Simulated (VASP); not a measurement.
# SiC2N4 (Pn-3m) in VASP: further runs

The runs below take SiC2N4 through single point, relaxation of cell and atoms, relaxation of the atoms, with PBEsol.

Everything below comes from runs of VASP 6.6.1. Logs are shortened: lines on timing, memory, paths and dates and some standing lists are left out, and cuts for length are marked.

### Step 1. The cell of the first run

The structure is cubic, space group Pn-3m (No. 224). The conventional cell has a = 6.884 Å, b = 6.884 Å, c = 6.884 Å, α = 90.00°, β = 90.00°, γ = 90.00°. Si (site symmetry -43m) has 4 N at 1.75 Å within 2.3 Å. Within 1.6 Å of C (site symmetry -3m) lie 2 N at 1.23 Å. Within 1.6 Å of N (site symmetry 3m) lie 1 C at 1.23 Å.

### Step 2. Single point, PBEsol (23.31 Å³/atom)

INCAR reads:

```
  PREC = Accurate
  ENCUT = 520
  EDIFF = 1E-6
  ISMEAR = 0
  SIGMA = 0.02
  LREAL = F
  LASPH = T
  NELM = 60
  ALGO = Normal
  ISIF = 2
  LWAVE = F
  LCHARG = T
  GGA = PS
  LELF = T
  LVHAR = T
  NBANDS = 45
```

KPOINTS reads:

```
regular mesh
0
Gamma
  4 4 4
```

POSCAR reads:

```
SiC2N4
1.0
    6.8843137049      0.0000000000      0.0000000000
    0.0000000000      6.8843137049      0.0000000000
    0.0000000000      0.0000000000      6.8843137049
Si C N
2 4 8
Direct
    0.5000000000      0.5000000000      0.5000000000
    0.0000000000      0.0000000000      0.0000000000
    0.7500000000      0.2500000000      0.2500000000
    0.2500000000      0.2500000000      0.7500000000
    0.7500000000      0.7500000000      0.7500000000
    0.2500000000      0.7500000000      0.2500000000
    0.1468600317      0.8531399683      0.1468600317
    0.6468600317      0.6468600317      0.6468600317
    0.8531399683      0.8531399683      0.8531399683
    0.3531399683      0.6468600317      0.3531399683
    0.3531399683      0.3531399683      0.6468600317
    0.6468600317      0.3531399683      0.3531399683
    0.1468600317      0.1468600317      0.8531399683
    0.8531399683      0.1468600317      0.1468600317
```

Potentials or basis: VASP PAW PBE potentials, release 64 (Si, C, N).

Launch:

```
$ cat potpaw_PBE.64/Si/POTCAR potpaw_PBE.64/C/POTCAR potpaw_PBE.64/N/POTCAR > POTCAR
$ mpirun -np 1 vasp_std > vasp.out
```

OUTCAR:

```text
PREC = Accurate
   ENCUT = 520
   EDIFF = 1E-6
   ISMEAR = 0
   LREAL = F
   LASPH = T
   NELM = 60
   ISIF = 2
   GGA = PS

 ion  position               nearest neighbor table
   1  0.500  0.500  0.500-   8 1.75  10 1.75  11 1.75  12 1.75
   2  0.000  0.000  0.000-   7 1.75   9 1.75  13 1.75  14 1.75
   3  0.750  0.250  0.250-  12 1.23  14 1.23
   4  0.250  0.250  0.750-  11 1.23  13 1.23
   5  0.750  0.750  0.750-   8 1.23   9 1.23
   6  0.250  0.750  0.250-   7 1.23  10 1.23
   7  0.147  0.853  0.147-   6 1.23   2 1.75
   8  0.647  0.647  0.647-   5 1.23   1 1.75
   9  0.853  0.853  0.853-   5 1.23   2 1.75
  10  0.353  0.647  0.353-   6 1.23   1 1.75
  11  0.353  0.353  0.647-   4 1.23   1 1.75
  12  0.647  0.353  0.353-   3 1.23   1 1.75
  13  0.147  0.147  0.853-   4 1.23   2 1.75
  14  0.853  0.147  0.147-   3 1.23   2 1.75

  LATTYP: Found a simple cubic cell.
 ALAT       =     6.8843137049

  Lattice vectors:

 A1 = (   6.8843137049,   0.0000000000,   0.0000000000)
 A2 = (   0.0000000000,   6.8843137049,   0.0000000000)
 A3 = (   0.0000000000,   0.0000000000,   6.8843137049)

Analysis of symmetry for initial positions (statically):
=====================================================================
 Subroutine PRICEL returns:
 Original cell was already a primitive cell.

 Routine SETGRP: Setting up the symmetry group for a
 simple cubic supercell.

 Subroutine GETGRP returns: Found 48 space group operations
 (whereof 24 operations were pure point group operations)
 out of a pool of 48 trial point group operations.

The static configuration has the point symmetry T_d .
 The point group associated with its full space group is O_h .

Analysis of symmetry for dynamics (positions and initial velocities):
=====================================================================
 Subroutine PRICEL returns:
 Original cell was already a primitive cell.

 Routine SETGRP: Setting up the symmetry group for a
 simple cubic supercell.

 Subroutine GETGRP returns: Found 48 space group operations
 (whereof 24 operations were pure point group operations)
 out of a pool of 48 trial point group operations.

The dynamic configuration has the point symmetry T_d .
 The point group associated with its full space group is O_h .

 Subroutine INISYM returns: Found 48 space group operations
 (whereof 24 operations are pure point group operations),
 and found     1 'primitive' translations

----------------------------------------------------------------------------------------

                                     Primitive cell

  volume of cell :     326.2736

  direct lattice vectors                    reciprocal lattice vectors
     6.884313705  0.000000000  0.000000000     0.145257762  0.000000000  0.000000000
     0.000000000  6.884313705  0.000000000     0.000000000  0.145257762  0.000000000
     0.000000000  0.000000000  6.884313705     0.000000000  0.000000000  0.145257762

  length of vectors
     6.884313705  6.884313705  6.884313705     0.145257762  0.145257762  0.145257762

  position of ions in fractional coordinates (direct lattice)
     0.500000000  0.500000000  0.500000000
     0.000000000  0.000000000  0.000000000
     0.750000000  0.250000000  0.250000000
     0.250000000  0.250000000  0.750000000
     0.750000000  0.750000000  0.750000000
     0.250000000  0.750000000  0.250000000
     0.146860032  0.853139968  0.146860032
     0.646860032  0.646860032  0.646860032
     0.853139968  0.853139968  0.853139968
     0.353139968  0.646860032  0.353139968
     0.353139968  0.353139968  0.646860032
     0.646860032  0.353139968  0.353139968
     0.146860032  0.146860032  0.853139968
     0.853139968  0.146860032  0.146860032

  ion indices of the primitive-cell ions
   primitive index   ion index
                 1           1
                 2           2
                 3           3
                 4           4
                 5           5
                 6           6
                 7           7
                 8           8
                 9           9
                10          10
                11          11
                12          12
                13          13
                14          14

----------------------------------------------------------------------------------------

 KPOINTS: regular mesh

Automatic generation of k-mesh.
 Grid dimensions read from file:
 generate k-points for:    4    4    4

 Generating k-lattice:

  Cartesian coordinates                     Fractional coordinates (reciprocal lattice)
     0.036314440  0.000000000  0.000000000     0.250000000  0.000000000  0.000000000
     0.000000000  0.036314440  0.000000000     0.000000000  0.250000000  0.000000000
     0.000000000  0.000000000  0.036314440     0.000000000  0.000000000  0.250000000

  Length of vectors
     0.036314440  0.036314440  0.036314440

  Shift w.r.t. Gamma in fractional coordinates (k-lattice)
     0.000000000  0.000000000  0.000000000

 Subroutine IBZKPT returns following result:
 ===========================================

 Found     10 irreducible k-points:

 Following reciprocal coordinates:
            Coordinates               Weight
  0.000000  0.000000  0.000000      1.000000
  0.250000  0.000000  0.000000      6.000000
  0.500000  0.000000  0.000000      3.000000
  0.250000  0.250000  0.000000     12.000000
  0.500000  0.250000  0.000000     12.000000
  0.500000  0.500000  0.000000      3.000000
  0.250000  0.250000  0.250000      8.000000
  0.500000  0.250000  0.250000     12.000000
  0.500000  0.500000  0.250000      6.000000
  0.500000  0.500000  0.500000      1.000000
   k-points           NKPTS =     10   k-points in BZ     NKDIM =     10   number of bands    NBANDS=     45
   number of dos      NEDOS =    301   number of ions     NIONS =     14
   total plane-waves  NPLWV = 157464
   dimension x,y,z NGX =    54 NGY =   54 NGZ =   54
   dimension x,y,z NGXF=   108 NGYF=  108 NGZF=  108
   ions per type =               2   4   8
   NGX,Y,Z   is equivalent  to a cutoff of  13.04, 13.04, 13.04 a.u.
   NGXF,Y,Z  is equivalent  to a cutoff of  26.08, 26.08, 26.08 a.u.
 SYSTEM =  unknown system
   PREC   = accura    normal or accurate (medium, high low for compatibility)
   ISTART =      0    job   : 0-new  1-cont  2-samecut
   ICHARG =      2    charge: 1-file 2-atom 10-const
   ISPIN  =      1    spin polarized calculation?
   LNONCOLLINEAR =      F non collinear calculations
   LSORBIT =      F    spin-orbit coupling
   LASPH  =      T    aspherical Exc in radial PAW
   ENCUT  =  520.0 eV  38.22 Ry    6.18 a.u.  12.80 12.80 12.80*2*pi/ulx,y,z
   NELM   =     60;   NELMIN=  2; NELMDL= -5     # of ELM steps
   EDIFF  = 0.1E-05   stopping-criterion for ELM
   LREAL  =      F    real-space projection
   EDIFFG = 0.1E-04   stopping-criterion for IOM
   NSW    =      0    number of steps for IOM
   IBRION =     -1    ionic relax: 0-MD 1-quasi-New 2-CG
   NFREE  =      0    steps in history (QN), initial steepest desc. (CG)
   ISIF   =      2    stress and relaxation
   ISYM   =      2    0-nonsym 1-usesym 2-fastsym
   POTIM  = 0.5000    time-step for ionic-motion
   TEBEG  =    0.0;   TEEND  =   0.0 temperature during run
   PSTRESS=    0.0 pullay stress
   NELECT =      64.0000    total number of electrons
   NUPDOWN=      -1.0000    fix difference up-down
   EMIN   =  10.00;   EMAX   =-10.00  energy-range for DOS
   EFERMI =   0.00;   METHOD = LEGACY
   ISMEAR =     0;   SIGMA  =   0.02  broadening in eV -4-tet -1-fermi 0-gaus
   EFERMI_NEDOS =   21; number of points for ismear=-14 and -15
   IALGO  =     38    algorithm
   IMIX   =      4    mixing-type and parameters
     AMIX     =   0.40;   BMIX     =  1.00
     AMIX_MAG =   1.60;   BMIX_MAG =  1.00
  volume/ion in A,a.u.               =      23.31       157.27
  Fermi-wavevector in a.u.,A,eV,Ry     =   0.951205  1.797517 12.310431  0.904791
  Thomas-Fermi vector in A             =   2.079653
   LORBIT       =      0    0 simple, 1 ext, 2 COOP (PROOUT), +10 PAW based schemes
   GGA     = PS    functional components
   LHFCALC =     F    Hartree Fock is set to
   AEXX    =    0.0000 exact exchange contribution
   IVDW    =     0    specifies the selected vdW correction
   LEPSILON=     F    determine dielectric tensor
   LRPA    =     F    only Hartree local field effects (RPA)
 non-spin polarized calculation
 Gauss-broadening in eV      SIGMA  =   0.02
  energy-cutoff  :      520.00
  volume of cell :      326.27
 maximum number of plane-waves:      8836
 NGX is ok and might be reduce to    54
   NGX = 25   NGY = 25   NGZ = 25

 number of electron      64.0000007 magnetization

 Free energy of the ion-electron system (eV)
  ---------------------------------------------------
  ext. energy  EPLUGINS =         0.00000000
  ---------------------------------------------------
  free energy    TOTEN  =      -120.93609808 eV

  energy without entropy =     -120.93609808  energy(sigma->0) =     -120.93609808

 E-fermi :  -2.0695     XC(G=0):  -6.0649

 val. band max:       -2.2029963610   @ k =   0.0000   0.0000   0.0000
 cond. band min:       1.8309275377   @ k =   0.2500   0.2500   0.2500
 fundamental gap:      4.0339238987
 Fermi energy:        -2.0695436919

 k-point     1 :       0.0000    0.0000    0.0000
  band No.  band energies     occupation
      1     -20.0912      2.00000
      2     -19.7644      2.00000
      3     -19.7644      2.00000
      4     -19.7644      2.00000
      5     -18.6362      2.00000
      6     -17.9938      2.00000
[... 36 lines left out ...]
     43       5.1907      0.00000
     44       5.1907      0.00000
[... 381 lines left out ...]
      3     -19.7675      2.00000
      4     -19.7675      2.00000
      5     -18.6386      2.00000
      6     -17.9935      2.00000
[... 36 lines left out ...]
     43       4.9388      0.00000
     44       4.9388      0.00000
 [bands above 44 left out]

------------------------ aborting loop because EDIFF is reached ----------------------------------------

  FORCE on cell =-STRESS in cart. coord.  units (eV):
  Direction    XX          YY          ZZ          XY          YZ          ZX
  --------------------------------------------------------------------------------------
  -------------------------------------------------------------------------------------
  Total      -16.8878510    -16.8878510    -16.8878510     -0.0000000     -0.0000000      0.0000000
  in kB      -82.9283482    -82.9283482    -82.9283482     -0.0000000     -0.0000000      0.0000000
  external PRESSURE =     -82.9283482 kB  Pullay stress =       0.0000000 kB

 VOLUME and BASIS-vectors are now :
 -----------------------------------------------------------------------------
  energy-cutoff  :      520.00
  volume of cell :      326.27
      direct lattice vectors                 reciprocal lattice vectors
     6.884313705  0.000000000  0.000000000     0.145257762  0.000000000  0.000000000
     0.000000000  6.884313705  0.000000000     0.000000000  0.145257762  0.000000000
     0.000000000  0.000000000  6.884313705     0.000000000  0.000000000  0.145257762

 POSITION                                       TOTAL-FORCE (eV/Angst)
 -----------------------------------------------------------------------------------
      3.44216      3.44216      3.44216        -0.000000     -0.000000     -0.000000
      0.00000      0.00000      0.00000        -0.000000     -0.000000     -0.000000
      5.16324      1.72108      1.72108        -0.000000     -0.000000     -0.000000
      1.72108      1.72108      5.16324        -0.000000     -0.000000     -0.000000
      5.16324      5.16324      5.16324        -0.000000     -0.000000     -0.000000
      1.72108      5.16324      1.72108        -0.000000     -0.000000     -0.000000
      1.01103      5.87328      1.01103        -0.058406      0.058406     -0.058406
      4.45319      4.45319      4.45319        -0.058406     -0.058406     -0.058406
      5.87328      5.87328      5.87328         0.058406      0.058406      0.058406
      2.43113      4.45319      2.43113         0.058406     -0.058406      0.058406
      2.43113      2.43113      4.45319         0.058406      0.058406     -0.058406
      4.45319      2.43113      2.43113        -0.058406      0.058406      0.058406
      1.01103      1.01103      5.87328        -0.058406     -0.058406      0.058406
      5.87328      1.01103      1.01103         0.058406     -0.058406     -0.058406
 -----------------------------------------------------------------------------------
    total drift:                                0.000000     -0.000000      0.000000

  FREE ENERGIE OF THE ION-ELECTRON SYSTEM (eV)
  ---------------------------------------------------
  free  energy   TOTEN  =      -120.9360980842 eV

  energy  without entropy=     -120.9360980842  energy(sigma->0) =     -120.93609808
```

It took 2.1 min on 1 thread of Intel Xeon Platinum 8559C (Emerald Rapids), shared host; peak memory 0.45 GiB.

Results:

* Free energy: -120.9361 eV
* Pressure: -8.3 GPa
* Largest force: 0.101 eV/Å
* Band gap on the k mesh: 4.03 eV (least direct gap 4.04 eV)

Forces on the atoms (eV/Å):
```
Si   0.000  0.000  0.000
Si   0.000  0.000  0.000
C    0.000  0.000  0.000
C    0.000  0.000  0.000
C    0.000  0.000  0.000
C    0.000  0.000  0.000
N   -0.058  0.058 -0.058
N   -0.058 -0.058 -0.058
N    0.058  0.058  0.058
N    0.058 -0.058  0.058
N    0.058  0.058 -0.058
N   -0.058  0.058  0.058
N   -0.058 -0.058  0.058
N    0.058 -0.058 -0.058
```

Caveat: the cell stands under tension; the PAW data sets were made with another functional, which shifts forces and pressure a little. A k mesh can miss the band edges.

### Step 3. Relaxation of cell and atoms, PBEsol

This run uses another cell than the first one, of 21.33 Å³/atom.

INCAR reads:

```
ALGO = Normal
EDIFF = 1E-6
EDIFFG = -0.005
ENCUT = 600
GGA = PS
IBRION = 2
ISIF = 3
ISMEAR = 0
LASPH = True
LCHARG = False
LREAL = False
LWAVE = False
NELM = 100
NSW = 100
PREC = Accurate
SIGMA = 0.02
```

KPOINTS reads:

```
k-points
0
Gamma
  4 4 4
```

POSCAR reads:

```
SiC2N4
1.0
    6.6843780000      0.0000000000      0.0000000000
    0.0000000000      6.6843780000      0.0000000000
    0.0000000000      0.0000000000      6.6843780000
Si C N
2 4 8
Direct
    0.5000000000      0.5000000000      0.5000000000
    0.0000000000      0.0000000000      0.0000000000
    0.7500000000      0.2500000000      0.2500000000
    0.2500000000      0.2500000000      0.7500000000
    0.7500000000      0.7500000000      0.7500000000
    0.2500000000      0.7500000000      0.2500000000
    0.1455410000      0.8544590000      0.1455410000
    0.6455410000      0.6455410000      0.6455410000
    0.8544590000      0.8544590000      0.8544590000
    0.3544590000      0.6455410000      0.3544590000
    0.3544590000      0.3544590000      0.6455410000
    0.6455410000      0.3544590000      0.3544590000
    0.1455410000      0.1455410000      0.8544590000
    0.8544590000      0.1455410000      0.1455410000
```

Potentials or basis: VASP PAW PBE potentials, release 64 (Si, C, N).

Launch:

```
$ cat potpaw_PBE.64/Si/POTCAR potpaw_PBE.64/C/POTCAR potpaw_PBE.64/N/POTCAR > POTCAR
$ mpirun -np 1 vasp_std > vasp.out
```

Run time: 6.3 min. Hardware: 1 thread of Intel Xeon Platinum 8559C (Emerald Rapids), shared host; peak memory 0.48 GiB.

It converged, with:

```yaml
Free_energy: -121.7768 eV
Relaxed_volume: 21.18 Å³/atom
Relaxed_cell: a = 6.669 Å, b = 6.669 Å, c = 6.669 Å, α = 90.00°, β = 90.00°, γ = 90.00°
Space_group_after_relaxing_to_0.1_Å: Pn-3m (No. 224)
Energy_gained_by_relaxing: 0.4 meV/atom
Ionic_steps: 5
Pressure_after_relaxing: 0.0 GPa
Band_gap_on_the_k_mesh: 4.22 eV (least direct gap 4.23 eV)
```

The path:
```csv
step,energy change (eV),largest force (eV/Å),pressure (GPa),volume (Å³)
1,0.0000,0.0151,-0.74,298.66
2,0.0014,0.2065,0.91,294.42
3,-0.0046,0.1051,0.02,296.68
4,0.0022,0.4790,-0.10,295.98
5,-0.0050,0.0005,0.00,296.55
```

Final structure:
```
Si C N
1.0
     6.66857    0.00000    0.00000
     0.00000    6.66857    0.00000
     0.00000    0.00000    6.66857
Si C N
2 4 8
Direct
  0.50000 0.50000 0.50000
  0.00000 0.00000 0.00000
  0.75000 0.25000 0.25000
  0.25000 0.25000 0.75000
  0.75000 0.75000 0.75000
  0.25000 0.75000 0.25000
  0.14544 0.85456 0.14544
  0.64544 0.64544 0.64544
  0.85456 0.85456 0.85456
  0.35456 0.64544 0.35456
  0.35456 0.35456 0.64544
  0.64544 0.35456 0.35456
  0.14544 0.14544 0.85456
  0.85456 0.14544 0.14544
```

Levels at points of the mesh, in eV from the valence-band top:
```csv
k point,band 29,band 30,band 31,band 32,band 33,band 34,band 35,band 36
"(0.00, 0.00, 0.00)",-1.53,0.00,0.00,0.00,4.38,4.38,4.38,4.59
"(0.50, 0.00, 0.00)",-0.78,-0.78,-0.49,-0.49,4.72,4.72,4.97,4.97
"(0.50, 0.50, 0.00)",-0.81,-0.81,-0.50,-0.50,4.77,4.77,4.87,4.87
"(0.50, 0.50, 0.50)",-1.55,-0.02,-0.02,-0.02,4.27,4.27,4.27,5.40
```

Caveat: the PAW data sets were made with another functional, which shifts forces and pressure a little. A k mesh can miss the band edges.

(Part 1 of 2 ends here.)
